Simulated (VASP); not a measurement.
# ScPd (Cmmm) in VASP: further runs, part 2 of 2

VASP 6.6.1. Earlier steps stand in the parts before.

## 3. Single point, PBEsol (strain -0.0200 x Voigt [0, 0, 0, 1, 0, 0])

File INCAR:

```
ALGO     = Fast           # electronic algorithm
EDIFF    = 1E-6           # SCF threshold, eV
ENCUT    = 520            # plane-wave cutoff, eV
GGA      = PS             # functional
ISIF     = 2              # what is computed and relaxed
ISMEAR   = 0              # smearing method
LASPH    = True           # aspherical terms in the spheres
LCHARG   = False          # write CHGCAR
LREAL    = False          # projectors in reciprocal space
LWAVE    = False          # write WAVECAR
NBANDS   = 18             # bands
NELM     = 60             # most SCF steps
PREC     = Accurate       # precision mode
SIGMA    = 0.15           # smearing width, eV
```

File KPOINTS:

```
k-points
0
Gamma
  14 14 14
```

File POSCAR:

```
ScPd
1.0
    3.2830000000      0.0000000000      0.0000000000
    0.0000000000      3.2830000000     -0.0328300000
    0.0000000000     -0.0328300000      3.2830000000
Sc Pd
1 1
Direct
    0.5000000000      0.5000000000      0.5000000000
    0.0000000000      0.0000000000      0.0000000000
```

Potentials or basis: VASP PAW PBE potentials, release 64 (Sc_sv, Pd).

Command:

```
cat potpaw_PBE.64/Sc_sv/POTCAR potpaw_PBE.64/Pd/POTCAR > POTCAR
mpirun -np 1 vasp_std > vasp.out
```

OUTCAR:

```text
EDIFF = 1E-6
   ENCUT = 520
   GGA = PS
   ISIF = 2
   ISMEAR = 0
   LASPH = True
   LREAL = False
   NELM = 60
   PREC = Accurate

 ion  position               nearest neighbor table
   1  0.500  0.500  0.500-   2 2.82   2 2.82   2 2.82   2 2.82   2 2.86   2 2.86   2 2.86   2 2.86

   2  0.000  0.000  0.000-   1 2.82   1 2.82   1 2.82   1 2.82   1 2.86   1 2.86   1 2.86   1 2.86

  LATTYP: Found a base centered orthorhombic cell.
 ALAT       =     4.5964344940
 B/A-ratio  =     1.0202020202
 C/A-ratio  =     0.7142492739

  Lattice vectors:

 A1 = (   0.0000000000,   3.2830000000,  -0.0328300000)
 A2 = (   0.0000000000,  -0.0328300000,   3.2830000000)
 A3 = (   3.2830000000,   0.0000000000,   0.0000000000)

Analysis of symmetry for initial positions (statically):
=====================================================================
 Subroutine PRICEL returns:
 Original cell was already a primitive cell.

 Routine SETGRP: Setting up the symmetry group for a
 base centered orthorhombic supercell.

 Subroutine GETGRP returns: Found  8 space group operations
 (whereof  8 operations were pure point group operations)
 out of a pool of  8 trial point group operations.

The static configuration has the point symmetry D_2h.

Analysis of symmetry for dynamics (positions and initial velocities):
=====================================================================
 Subroutine PRICEL returns:
 Original cell was already a primitive cell.

 Routine SETGRP: Setting up the symmetry group for a
 base centered orthorhombic supercell.

 Subroutine GETGRP returns: Found  8 space group operations
 (whereof  8 operations were pure point group operations)
 out of a pool of  8 trial point group operations.

The dynamic configuration has the point symmetry D_2h.

 Subroutine INISYM returns: Found  8 space group operations
 (whereof  8 operations are pure point group operations),
 and found     1 'primitive' translations

----------------------------------------------------------------------------------------

                                     Primitive cell

  volume of cell :      35.3809

  direct lattice vectors                    reciprocal lattice vectors
     3.283000000  0.000000000  0.000000000     0.304599452  0.000000000  0.000000000
     0.000000000  3.283000000 -0.032830000     0.000000000  0.304629915  0.003046299
     0.000000000 -0.032830000  3.283000000     0.000000000  0.003046299  0.304629915

  length of vectors
     3.283000000  3.283164146  3.283164146     0.304599452  0.304645146  0.304645146

  position of ions in fractional coordinates (direct lattice)
     0.500000000  0.500000000  0.500000000
     0.000000000  0.000000000  0.000000000

  ion indices of the primitive-cell ions
   primitive index   ion index
                 1           1
                 2           2

----------------------------------------------------------------------------------------

 KPOINTS: k-points

Automatic generation of k-mesh.
 Grid dimensions read from file:
 generate k-points for:   14   14   14

 Generating k-lattice:

  Cartesian coordinates                     Fractional coordinates (reciprocal lattice)
     0.021757104  0.000000000  0.000000000     0.071428571  0.000000000  0.000000000
     0.000000000  0.021759280  0.000217593     0.000000000  0.071428571  0.000000000
     0.000000000  0.000217593  0.021759280     0.000000000  0.000000000  0.071428571

  Length of vectors
     0.021757104  0.021760368  0.021760368

  Shift w.r.t. Gamma in fractional coordinates (k-lattice)
     0.000000000  0.000000000  0.000000000

 Subroutine IBZKPT returns following result:
 ===========================================

 Found    456 irreducible k-points:

 Following reciprocal coordinates:
            Coordinates               Weight
  0.000000  0.000000  0.000000      1.000000
  0.071429  0.000000  0.000000      2.000000
  0.142857  0.000000  0.000000      2.000000
  0.214286  0.000000  0.000000      2.000000
  0.285714  0.000000  0.000000      2.000000
  0.357143  0.000000  0.000000      2.000000
[... 16 lines left out ...]
  0.428571  0.142857 -0.000000      8.000000
  0.500000  0.142857 -0.000000      4.000000
 [... further k-points ...]
   k-points           NKPTS =    456   k-points in BZ     NKDIM =    456   number of bands    NBANDS=     18
   number of dos      NEDOS =    301   number of ions     NIONS =      2
   total plane-waves  NPLWV =  13824
   dimension x,y,z NGX =    24 NGY =   24 NGZ =   24
   dimension x,y,z NGXF=    48 NGYF=   48 NGZF=   48
   ions per type =               1   1
   NGX,Y,Z   is equivalent  to a cutoff of  12.15, 12.15, 12.15 a.u.
   NGXF,Y,Z  is equivalent  to a cutoff of  24.31, 24.31, 24.31 a.u.
 SYSTEM =  unknown system
   PREC   = accura    normal or accurate (medium, high low for compatibility)
   ISTART =      0    job   : 0-new  1-cont  2-samecut
   ICHARG =      2    charge: 1-file 2-atom 10-const
   ISPIN  =      1    spin polarized calculation?
   LNONCOLLINEAR =      F non collinear calculations
   LSORBIT =      F    spin-orbit coupling
   LASPH  =      T    aspherical Exc in radial PAW
   ENCUT  =  520.0 eV  38.22 Ry    6.18 a.u.   6.10  6.10  6.10*2*pi/ulx,y,z
   NELM   =     60;   NELMIN=  2; NELMDL= -5     # of ELM steps
   EDIFF  = 0.1E-05   stopping-criterion for ELM
   LREAL  =      F    real-space projection
   EDIFFG = 0.1E-04   stopping-criterion for IOM
   NSW    =      0    number of steps for IOM
   IBRION =     -1    ionic relax: 0-MD 1-quasi-New 2-CG
   NFREE  =      0    steps in history (QN), initial steepest desc. (CG)
   ISIF   =      2    stress and relaxation
   ISYM   =      2    0-nonsym 1-usesym 2-fastsym
   POTIM  = 0.5000    time-step for ionic-motion
   TEBEG  =    0.0;   TEEND  =   0.0 temperature during run
   PSTRESS=    0.0 pullay stress
   NELECT =      21.0000    total number of electrons
   NUPDOWN=      -1.0000    fix difference up-down
   EMIN   =  10.00;   EMAX   =-10.00  energy-range for DOS
   EFERMI =   0.00;   METHOD = LEGACY
   ISMEAR =     0;   SIGMA  =   0.15  broadening in eV -4-tet -1-fermi 0-gaus
   EFERMI_NEDOS =   21; number of points for ismear=-14 and -15
   IALGO  =     68    algorithm
   IMIX   =      4    mixing-type and parameters
     AMIX     =   0.40;   BMIX     =  1.00
     AMIX_MAG =   1.60;   BMIX_MAG =  1.00
  volume/ion in A,a.u.               =      17.69       119.38
  Fermi-wavevector in a.u.,A,eV,Ry     =   1.375809  2.599902 25.753798  1.892851
  Thomas-Fermi vector in A             =   2.501111
   LORBIT       =      0    0 simple, 1 ext, 2 COOP (PROOUT), +10 PAW based schemes
   GGA     = PS    functional components
   LHFCALC =     F    Hartree Fock is set to
   AEXX    =    0.0000 exact exchange contribution
   IVDW    =     0    specifies the selected vdW correction
   LEPSILON=     F    determine dielectric tensor
   LRPA    =     F    only Hartree local field effects (RPA)
 non-spin polarized calculation
 RMM-DIIS sequential band-by-band and
 Gauss-broadening in eV      SIGMA  =   0.15
  energy-cutoff  :      520.00
  volume of cell :       35.38
 maximum number of plane-waves:       975
   NGX = 13   NGY = 13   NGZ = 13

 number of electron      21.0000004 magnetization

 Free energy of the ion-electron system (eV)
  ---------------------------------------------------
  ext. energy  EPLUGINS =         0.00000000
  ---------------------------------------------------
  free energy    TOTEN  =       -14.35555943 eV

  energy without entropy =      -14.34414393  energy(sigma->0) =      -14.34985168

 E-fermi :   7.3163     XC(G=0): -11.8651

 val. band max:        7.3151634887   @ k =   0.0000   0.5000  -0.0000
 cond. band min:       7.3193228983   @ k =   0.5000   0.0000   0.0000
 fundamental gap:      0.0041594096
 Fermi energy:         7.3162983381

 k-point     1 :       0.0000    0.0000    0.0000
  band No.  band energies     occupation
      1     -42.3338      2.00000
      2     -20.9512      2.00000
      3     -20.9495      2.00000
      4     -20.9475      2.00000
      5       0.4924      2.00000
      6       2.5917      2.00000
[... 10 lines left out ...]
     17      14.8825      0.00000
     18      14.9144      0.00000
[... 463 lines left out ...]
 k-point    24 :       0.5000    0.1429   -0.0000
  band No.  band energies     occupation
      1     -42.3096      2.00000
      2     -21.1656      2.00000
      3     -20.9739      2.00000
      4     -20.9317      2.00000
      5       2.9135      2.00000
      6       3.4422      2.00000
[... 10 lines left out ...]
     17      18.5038      0.00000
     18      19.4300      0.00000

 [... further k-points ...]

------------------------ aborting loop because EDIFF is reached ----------------------------------------

  FORCE on cell =-STRESS in cart. coord.  units (eV):
  Direction    XX          YY          ZZ          XY          YZ          ZX
  --------------------------------------------------------------------------------------
  -------------------------------------------------------------------------------------
  Total       -0.3602942     -0.3627435     -0.3627435      0.0000000      0.2103503      0.0000000
  in kB      -16.3154328    -16.4263455    -16.4263455      0.0000000      9.5254286      0.0000000
  external PRESSURE =     -16.3893746 kB  Pullay stress =       0.0000000 kB

 VOLUME and BASIS-vectors are now :
 -----------------------------------------------------------------------------
  energy-cutoff  :      520.00
  volume of cell :       35.38
      direct lattice vectors                 reciprocal lattice vectors
     3.283000000  0.000000000  0.000000000     0.304599452  0.000000000  0.000000000
     0.000000000  3.283000000 -0.032830000     0.000000000  0.304629915  0.003046299
     0.000000000 -0.032830000  3.283000000     0.000000000  0.003046299  0.304629915

 POSITION                                       TOTAL-FORCE (eV/Angst)
 -----------------------------------------------------------------------------------
      1.64150      1.62508      1.62508         0.000000      0.000000      0.000000
      0.00000      0.00000      0.00000         0.000000     -0.000000      0.000000
 -----------------------------------------------------------------------------------
    total drift:                                0.000000      0.000000     -0.000000

  FREE ENERGIE OF THE ION-ELECTRON SYSTEM (eV)
  ---------------------------------------------------
  free  energy   TOTEN  =       -14.3555594264 eV

  energy  without entropy=      -14.3441439300  energy(sigma->0) =      -14.34985168
```

It took 2.7 min on 1 thread of Intel Xeon Platinum 8259CL at 2.50GHz (Skylake/Cascade Lake), shared host; peak memory 0.39 GiB.

Results:

| Item | Value |
| --- | --- |
| Free energy | -14.3556 eV |
| Pressure | -1.6 GPa |
| Band gap on the k mesh | zero (an odd number of electrons rules out a gap without spin polarisation) |

Stress tensor (GPa, compression positive):
```
-1.63  0.00  0.00
 0.00 -1.64  0.95
 0.00  0.95 -1.64
```

Caveat: the cell differs from its parent crystal (strain -0.0200 x Voigt [0, 0, 0, 1, 0, 0]); the PAW data sets were made with another functional, which shifts forces and pressure a little.

## 4. Single point, PBEsol (strain +0.0100 x Voigt [0, 0, 0, 1, 0, 0])

File INCAR:

```
PREC = Accurate
ENCUT = 520
EDIFF = 1E-6
ISMEAR = 0
SIGMA = 0.15
LREAL = False
LASPH = True
NELM = 60
ALGO = Fast
ISIF = 2
LWAVE = False
LCHARG = True
GGA = PS
LELF = True
LVHAR = True
NBANDS = 18
```

File KPOINTS:

```
Automatic mesh
0
Gamma
  14 14 14
```

File POSCAR:

```
ScPd
1.0
    3.2830000000      0.0000000000      0.0000000000
    0.0000000000      3.2830000000      0.0164150000
    0.0000000000      0.0164150000      3.2830000000
Sc Pd
1 1
Direct
    0.5000000000      0.5000000000      0.5000000000
    0.0000000000      0.0000000000      0.0000000000
```

Command:

```
cat potpaw_PBE.64/Sc_sv/POTCAR potpaw_PBE.64/Pd/POTCAR > POTCAR
mpirun -np 1 vasp_std > vasp.out
```

Wall time 2.5 min (1 thread of Intel Xeon Platinum 8259CL at 2.50GHz (Skylake/Cascade Lake), shared host); peak memory 0.39 GiB.

Results (log left out):

* Free energy: -14.3571 eV
* Pressure: -1.7 GPa
* Band gap on the k mesh: zero (an odd number of electrons rules out a gap without spin polarisation)

Stress tensor (GPa, compression positive):
```
-1.66  0.00  0.00
 0.00 -1.67 -0.48
 0.00 -0.48 -1.67
```

Levels at points of the mesh, in eV from the Fermi level:
```csv
k point,band 8,band 9,band 10,band 11,band 12,band 13
"(0.00, 0.00, 0.00)",-2.91,-2.88,-2.85,1.15,1.15,3.24
"(0.50, 0.00, 0.00)",-3.16,-3.07,-2.60,-0.74,0.00,1.30
"(0.00, 0.50, 0.00)",-3.17,-3.07,-2.60,-0.74,0.00,1.31
"(0.50, 0.50, 0.00)",-3.66,-2.00,-0.58,0.60,0.60,1.63
"(0.00, 0.50, 0.50)",-3.65,-2.00,-0.58,0.53,0.67,1.63
"(0.50, 0.50, 0.50)",-1.96,-1.96,-1.18,-1.16,-1.13,3.66
```

Caveat: the cell differs from its parent crystal (strain +0.0100 x Voigt [0, 0, 0, 1, 0, 0]); the PAW data sets were made with another functional, which shifts forces and pressure a little.

## 5. Overview

```tsv
cell	gap on the mesh (eV)	pressure (GPa)
a = 3.283 Å, angles 88.3, 90.0, 90.0°, 2 atoms	none	-1.6
a = 3.283 Å, angles 91.1, 90.0, 90.0°, 2 atoms	none	-1.6
a = 3.283 Å, angles 89.4, 90.0, 90.0°, 2 atoms	none	-1.7
```

Alike in all rows: task single point; level PBEsol; potentials or basis VASP PAW PBE potentials, release 64 (Sc_sv, Pd); no spin polarisation; k mesh 14 × 14 × 14; cutoff (eV) 520; smearing gaussian 0.15 eV.

Caveats: the PAW data sets were made with another functional, which shifts forces and pressure a little.

Absolute energies hang on the potentials; compare differences alone.
